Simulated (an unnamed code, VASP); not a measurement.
# Cross-check of Cu2O between VASP and the unnamed code, part 3 of 3

Wanted: the spread between two codes on one cell, functional and k mesh. The cell is taken from a series of runs on this material, whose earlier steps may have relaxed, scaled, displaced or heated it; both programs get it as it stands.

VASP 6.6.1 and the unnamed code.

So far: The structure; VASP: zone-centre phonons, PBEsol.

**3. The unnamed code: zone-centre phonons, PBEsol**

Level of this step: the unnamed code beside VASP: Kohn-Sham DFT, plane waves, PBEsol (unnamed code).

The unnamed code runs on its default PAW (the set named soft_2) files.

The same cell, functional and mesh now go to the unnamed code, which takes its cutoff from its data sets.

File input.yaml:

```yaml
crystal:
  lattice:
    - [4.26, 0.0, 0.0]
    - [0.0, 4.26, 0.0]
    - [0.0, 0.0, 4.26]
  atoms:
    - { symbol: Cu, position: [0.25, 0.25, 0.25] }
    - { symbol: Cu, position: [0.25, 0.75, 0.75] }
    - { symbol: Cu, position: [0.75, 0.75, 0.25] }
    - { symbol: Cu, position: [0.75, 0.25, 0.75] }
    - { symbol: O, position: [0.0, 0.0, 0.0] }
    - { symbol: O, position: [0.5, 0.5, 0.5] }
hamiltonian:
  xc: pbesol
  pseudopotentials: { kind: paw }
kpoints:
  mp_grid: { grid: [6, 6, 6] }
scf:
  occupations: { method: fixed }
phonons:
  method: dfpt
  qpoints: [[0, 0, 0]]
  dielectric: true
  rigid_motions: translations
```

Launch:

```bash
$ dft run input.yaml --threads 4 --pin off --max-ram 9216MiB --backend cpu --events-out ev --progress --plain --runs-dir out
```

Numbers of over 12 decimals in the logs are rounded to 6 here.

Log:

```text
Engine: dft, x86_64-unknown-linux-gnu
Pseudopotentials: kind: paw
Pseudopotential: Cu, paw, valence charge 19, recommended cutoff 420 eV (normal), Cu.paw
Pseudopotential: O, paw, valence charge 6, recommended cutoff 420 eV (normal), O.paw
Functional definition: PBEsol
  exchange = pbesol_x
  correlation = pbesol_c
Crystal: 6 atoms, lattice volume = 77.309 Å³
Basis set: ecut = 420 eV, 1503 PW (Γ), exchange–correlation on 60×60×60 points (8 copies of the dense FFT grid, shifted against one another)
Bands: 53, of which v1, the nominal top of the filled ones, is band 44 counted from 1 (43 counted from 0)
Symmetry: 48 space group operations
k-points: 68 of 216 (irreducible under 2 space group operations, time reversal used)
Non-local potential: Cu, projectors of the file, l = 0: 3, l = 1: 2, l = 2: 3, l = 3: 1
Non-local potential: O, projectors of the file, l = 0: 2, l = 1: 2, l = 2: 1
PAW form: soft (Blöchl's): semilocal exchange-correlation on the pseudo side does not see the compensation charge
PAW frozen core: Cu, regenerated for the run's functional, and the local potential with it (the file was generated under x = pbe(κ = 0.804, μ = 0.219515), c = pbe(β = 0.066725))
PAW frozen core: O, regenerated for the run's functional, and the local potential with it (the file was generated under x = pbe(κ = 0.804, μ = 0.219515), c = pbe(β = 0.066725))
PAW one-centre angular grid: Cu, 590 points (default); XC on 64 Gauss nodes
PAW one-centre angular grid: O, 110 points (default); XC on 64 Gauss nodes
Initial density: superposition of atomic densities (neutral atoms: chi_scale 0, normalization atom), corrected by the library's trained network
Initial wavefunctions: pseudopotential atomic-orbital guess
Functional: x = pbesol(κ = 0.804, μ = 0.123457), c = pbesol(β = 0.046)
SCF iter   1: F=—  HF=-27473.971347 eV  |F-HF|=—  |Δ(HF+E_count)|=         —  Δρ=1.99e-2  dr2=2.01e-1  ethr=1.77e-3  ⟨swp⟩=4.8  Hψ=11628  notcnv=0  defer=444
preconditioner: auto → Resta (q_TF=auto, 2.788 Å⁻¹)  ε∞=11.2  [insulator: Δε(μ)=0.493 eV  Ē_g=9.886 eV  n_scr=26 (ndim 8)  ℏωp=31.6 eV  f_vac=0.023  ε∞_Penn≈11.2]
SCF iter   2: F=—  HF=-27473.938447 eV  |F-HF|=—  |Δ(HF+E_count)|=   3.29e-2  Δρ=9.75e-3  dr2=3.80e-2  ethr=2.28e-4  ⟨swp⟩=2.2  Hψ=6099  notcnv=0  defer=457
SCF iter   3: F=—  HF=-27473.924423 eV  |F-HF|=—  |Δ(HF+E_count)|=   1.40e-2  Δρ=3.98e-3  dr2=8.28e-3  ethr=4.32e-5  ⟨swp⟩=2.6  Hψ=5864  notcnv=0  defer=459
SCF iter   4: F=—  HF=-27473.923105 eV  |F-HF|=—  |Δ(HF+E_count)|=   1.32e-3  Δρ=1.36e-3  dr2=1.26e-3  ethr=9.41e-6  ⟨swp⟩=2.5  Hψ=4684  notcnv=0  defer=466
SCF iter   5: F=—  HF=-27473.922916 eV  |F-HF|=—  |Δ(HF+E_count)|=   1.88e-4  Δρ=3.80e-4  dr2=6.68e-5  ethr=1.43e-6  ⟨swp⟩=2.2  Hψ=4595  notcnv=0  defer=252
SCF iter   6: F=—  HF=-27473.922949 eV  |F-HF|=—  |Δ(HF+E_count)|=   3.25e-5  Δρ=7.55e-5  dr2=3.97e-6  ethr=7.59e-8  ⟨swp⟩=2.1  Hψ=5119  notcnv=0  defer=216
SCF iter   7: F=—  HF=-27473.922946 eV  |F-HF|=—  |Δ(HF+E_count)|=   3.30e-6  Δρ=3.77e-5  dr2=8.97e-7  ethr=4.51e-9  ⟨swp⟩=1.5  Hψ=4257  notcnv=0  defer=216
SCF iter   8: F=—  HF=-27473.922946 eV  |F-HF|=—  |Δ(HF+E_count)|=   2.69e-9  Δρ=2.71e-6  dr2=4.73e-9  ethr=1.02e-9  ⟨swp⟩=2.1  Hψ=4888  notcnv=0  defer=216
SCF iter   9: F=—  HF=-27473.922946 eV  |F-HF|=—  |Δ(HF+E_count)|=   3.40e-9  Δρ=6.56e-7  dr2=2.54e-10  ethr=5.38e-12  ⟨swp⟩=2.1  Hψ=5178  notcnv=0  defer=216
SCF iter  10: F=-27473.922946 eV  HF=-27473.922946 eV  |F-HF|=1.82e-11  |Δ(HF+E_count)|=  1.02e-10  Δρ=1.54e-7  dr2=1.79e-11  ethr=1.00e-12  ⟨swp⟩=10.7  Hψ=19523  notcnv=0
SCF 1 converged in 10 iterations: F = -27473.922946 eV  dr2 = 1.79e-11
  greatest PAW one-centre occupation: 1.000 electrons in one spin orbital (limit 2), on the Cu atom at site 3 (counted from 0), in its partial waves of l = 0
DFPT response loops at Γ: preconditioner auto → Resta (q_TF=auto, 2.788 Å⁻¹)  ε∞=11.0 (no band partly filled); β = 1.00, the filter's whole step (`scf.mixing.beta` (0.50) is not read by the response loops at its default; to damp them type it under 1.00, their step now; it binds the ground state too); Broyden in place of MSR1
── the response to a field inside a basis, on 10×10×10 k-points: an SCF that follows is theirs, and a resumed run solves both again ──
Bands: 45, of which v1, the nominal top of the filled ones, is band 44 counted from 1 (43 counted from 0)
k-points: 35
Initial density: handed on by an earlier stage of this run
Initial wavefunctions: pseudopotential atomic-orbital guess (no wavefunctions were taken with the density)
Eigensolver: Dense (35 Hₖ)
SCF iter   1: F=—  HF=-27473.838152 eV  |F-HF|=—  |Δ(HF+E_count)|=         —  Δρ=3.87e-4  dr2=2.77e-5  ethr=1.00e-1
preconditioner: auto → Resta (q_TF=auto, 2.788 Å⁻¹)  ε∞=29.0  [insulator: Δε(μ)=0.525 eV  Ē_g=5.968 eV  n_scr=26 (ndim 8)  ℏωp=31.6 eV  f_vac=0.018  ε∞_Penn≈29.0]
SCF iter   2: F=—  HF=-27473.838158 eV  |F-HF|=—  |Δ(HF+E_count)|=   5.98e-6  Δρ=3.22e-4  dr2=4.37e-5  ethr=3.15e-8
SCF iter   3: F=—  HF=-27473.838158 eV  |F-HF|=—  |Δ(HF+E_count)|=   1.43e-7  Δρ=1.49e-4  dr2=6.66e-6  ethr=3.15e-8
SCF iter   4: F=—  HF=-27473.838155 eV  |F-HF|=—  |Δ(HF+E_count)|=   2.64e-6  Δρ=3.31e-5  dr2=5.37e-7  ethr=7.57e-9
SCF iter   5: F=—  HF=-27473.838155 eV  |F-HF|=—  |Δ(HF+E_count)|=   6.83e-8  Δρ=2.15e-5  dr2=2.94e-7  ethr=6.10e-10
SCF iter   6: F=-27473.838155 eV  HF=-27473.838155 eV  |F-HF|=4.39e-8  |Δ(HF+E_count)|=   7.35e-8  Δρ=8.74e-6  dr2=5.18e-8  ethr=3.34e-10
SCF 1 converged in 6 iterations: F = -27473.838155 eV  dr2 = 5.18e-8
DFPT response loops at Γ: preconditioner auto → Resta (q_TF=auto, 2.788 Å⁻¹)  ε∞=10.7 (no band partly filled); β = 1.00, the filter's whole step (`scf.mixing.beta` (0.50) is not read by the response loops at its default; to damp them type it under 1.00, their step now; it binds the ground state too); Broyden in place of MSR1
WARN: field response: ε∞ stands inside a basis, on 10×10×10 points; the force constants stand on the 6×6×6 k-mesh, whose period is 8.48 times the interband length at k = (0.0000, 0.0000, 0.0000), direct gap 0.498 eV, under 14: take them and everything formed from them as unconverged, and compare with a denser kpoints.mp_grid
SCF converged after 10 iterations
Free energy (F): -27473.922946 eV
Harris-Foulkes:  -27473.922946 eV  (|F-HF|=1.82e-11)
Internal energy: -27473.922946 eV  (E = F + TS)
E sigma→0 (E₀):  -27473.922946 eV
Fermi energy:    10.827861 eV
--- Per-component energies (eV) ---
  E_band       = -1839.513925
  E_kinetic    = 1543.121987
  E_local      = -19733.125000  (includes V_loc(G=0)·N_el)
  E_nonlocal   = 1684.263667
  E_hartree    = 8599.095057
  E_xc         = -493.694662
  E_vxc        = -637.856973  (∫ρ·V_xc dr)
  E_paw        = -6824.226176  (= ΣΔE_a)
  E_vpaw       = -1894.113923  (= ΣTr[D̂ρ^β])
  E_aug_tail   = 0.005945  (compensation charges beyond the density's cutoff)
  E_ewald      = -12250.259150
  E_core_change = 0.895385  (= ΣΔE_core)
  E_smearing   = -0.000000  (= −TS)
  E_closure    = -0.000000  (closes the sum)
  Σ components = -27473.922946   (vs F -27473.922946, Δ=0.00e0)
--- Band table (eV; the first three rows and the last of 68) ---
  k-point 0: bands = [... 40 lower, 9.2791, 10.8279, 10.8279, 10.8279, 11.3260, 11.9741, 11.9741, 18.6934, ... 5 higher]
  k-point 1: bands = [... 40 lower, 9.2546, 9.9458, 10.7586, 10.7586, 11.5667, 12.4173, 12.9152, 18.2152, ... 5 higher]
  k-point 2: bands = [... 40 lower, 9.4251, 9.4251, 10.5722, 10.5722, 12.2211, 13.5042, 13.5325, 16.7699, ... 5 higher]
  k-point 67: bands = [... 40 lower, 9.8201, 10.2609, 10.2609, 10.2609, 13.1956, 13.1956, 13.1956, 15.6679, ... 5 higher]
--- Phonons (Γ-DFPT): 2 representative perturbations + reference, on 68 of 216 k-points (Σ response iterations 8) ---
  k mesh reduced under 2 symmetry operations, with k and −k counted as one. Each operation leaves every solved perturbation unchanged. A smaller set is not considered because the run solves the response to a homogeneous field
  ASR residual: 4.150e-5 → 0.000e0 eV/Å²; symmetrization residual: 1.468e-6 eV/Å²
  ASR residual per site (eV/Å²): 1.61e-5 1.61e-5 1.61e-5 1.61e-5 4.15e-5 4.15e-5
  Γ frequencies (cm⁻¹): 0.00 0.00 0.00 70.67 70.67 70.67 81.61 81.61 148.85 148.85 148.85 342.45 509.59 509.59 509.59 623.05 623.05 623.05
  ε∞ (high-frequency dielectric tensor):
        9.440270     0.000000     0.000000
        0.000000     9.440270     0.000000
        0.000000     0.000000     9.440270
  ε⁰ (static dielectric tensor: ions relaxed, cell fixed):
       10.295091    -0.000000     0.000000
       -0.000000    10.295091     0.000000
        0.000000     0.000000    10.295091
  ε⁰ − ε∞ (ionic part):
        0.854821    -0.000000     0.000000
       -0.000000     0.854821     0.000000
        0.000000     0.000000     0.854821
  softest optical mode at Γ: 70.67 cm⁻¹; the repairs (sum rule, projections) moved no ω² at Γ by more than (1.07 cm⁻¹)²
  Born effective charges Z* (e; rows j = field, columns β = displacement):
    site 0:
         0.82145    0.40449    0.40449
         0.40449    0.82145    0.40449
         0.40449    0.40449    0.82145
    site 1:
         0.82145   -0.40449   -0.40449
        -0.40449    0.82145    0.40449
        -0.40449    0.40449    0.82145
    site 2:
         0.82145    0.40449   -0.40449
         0.40449    0.82145   -0.40449
        -0.40449   -0.40449    0.82145
    site 3:
         0.82145   -0.40449    0.40449
        -0.40449    0.82145   -0.40449
         0.40449   -0.40449    0.82145
    site 4:
        -1.64291   -0.00000    0.00000
         0.00000   -1.64291   -0.00000
        -0.00000    0.00000   -1.64291
    site 5:
[...]
Z* charge neutrality: 4.232e-4 e pre-enforcement
  solved inside a basis spanned on kpoints, on 10×10×10 k-points transformed towards the longest dipole: ε∞ is read to err by 3.1e-2, Z* by 2.0e-2 e (field_mesh: kpoints solves on kpoints); Z* is corrected for what the basis lacks
  optical modes at Γ without the LO–TO term, one row a degenerate level:
      ω (cm⁻¹)  modes    IR ((D/Å)²/amu)
[...]
optical modes at Γ + LO–TO along q̂ = [1.0000, 0.0000, 0.0000]:
      ω (cm⁻¹)  modes    IR ((D/Å)²/amu)
[...]
optical modes at Γ + LO–TO along q̂ = [0.0000, 1.0000, 0.0000]:
      ω (cm⁻¹)  modes    IR ((D/Å)²/amu)
[...]
optical modes at Γ + LO–TO along q̂ = [0.0000, 0.0000, 1.0000]:
      ω (cm⁻¹)  modes    IR ((D/Å)²/amu)
         70.67      3             0.0000
         81.61      2             0.0000
        148.85      2             0.3376
        150.39      1             0.1467
        342.45      1             0.0000
        509.59      3             0.0000
        623.05      2            18.1415
        644.00      1             9.0928
--- Phonons (arbitrary-q DFPT): 1 explicit q-point ---
  q = [0, 0, 0] (of the zone-centre solve; hermiticity 1.46e-7, symmetrization 2.10e-8): -0.00 0.00 0.00 70.67 70.67 70.67 81.61 81.61 148.85 148.85 148.85 342.45 509.59 509.59 509.59 623.05 623.05 623.05
  sum rule: each row above includes the acoustic sum rule's correction from the zone centre's row sums; it moved no ω² by more than (0.84 cm⁻¹)²
```

The job ended after 40 s (4 threads of Intel Xeon Platinum 8488C (Sapphire Rapids), shared host; peak memory 1.5 GiB).

The column dr2 measures how far the density is from self-consistency, as an energy; F and HF (Harris–Foulkes) agree once it is small.

**4. Differences**

Known differences besides the potentials themselves: fixed occupations in the unnamed code, narrow Gaussian smearing in VASP; VASP's response is taken on the typed mesh, the unnamed code refines its own for the field response alone; the data sets hold 88 valence electrons in the unnamed code (default PAW (the set named soft_2) files) and 56 in VASP; the cutoff is 420 eV in the unnamed code and 520 eV in VASP; the unnamed code makes its cores anew for this functional, VASP keeps those of its PBE data sets. Total energies have different zeros and are not compared.

Both answers:

```
                                     quantity  unnamed  VASP  difference
                                        ε∞ xx    9.44   9.94     -5.00 %
                                        ε∞ yy    9.44   9.94     -5.00 %
                                        ε∞ zz    9.44   9.94     -5.00 %
Born charge of Cu1 (mean of the diagonal) (e)    0.82   0.86       -0.04
 Born charge of O5 (mean of the diagonal) (e)   -1.64  -1.71       +0.07
                   optical mode 1 to 3 (cm⁻¹)    70.7   72.0     -1.80 %
                   optical mode 4 to 5 (cm⁻¹)    81.6   83.4     -2.14 %
                   optical mode 6 to 8 (cm⁻¹)   148.8  148.3     +0.35 %
                        optical mode 9 (cm⁻¹)   342.4  349.8     -2.11 %
                 optical mode 10 to 12 (cm⁻¹)   509.6  516.4     -1.32 %
                 optical mode 13 to 15 (cm⁻¹)   623.0  632.3     -1.47 %
```

Modes are paired by rising frequency and degeneracy, not by their patterns, so a pair may still set unlike modes beside each other.

**5. Results**

- r.m.s. difference of the optical zone-centre modes, each program's sorted by frequency (zone-centre phonons, PBEsol): 5.6 cm⁻¹
- difference in ε∞ xx (zone-centre phonons, PBEsol): -5.0 %

**Reading.** The r.m.s. difference of the optical zone-centre modes, each program's sorted by frequency is 5.6 cm⁻¹ (zone-centre phonons, PBEsol). Among the rows given in per cent, the largest difference of the zone-centre phonons, PBEsol pair is in ε∞ xx, -5.0 %; the dielectric tensor converges slowly with the mesh, which the unnamed code refines and VASP takes as typed. How closely two codes agree says nothing of how well the functional describes the real material.

[Lines on the potential files, build, host, timing and source positions are cut from VASP's logs without a mark.]

[Logs are printed without paths, hosts, clocks, repeated set-up lines and the standing remarks that a program may print on its own settings, such as how far it seeks lower states.]

[Hosts, paths, dates, database ids (printed as entryN), source tags and the programs' standing remarks are cut or masked in the printed files.]
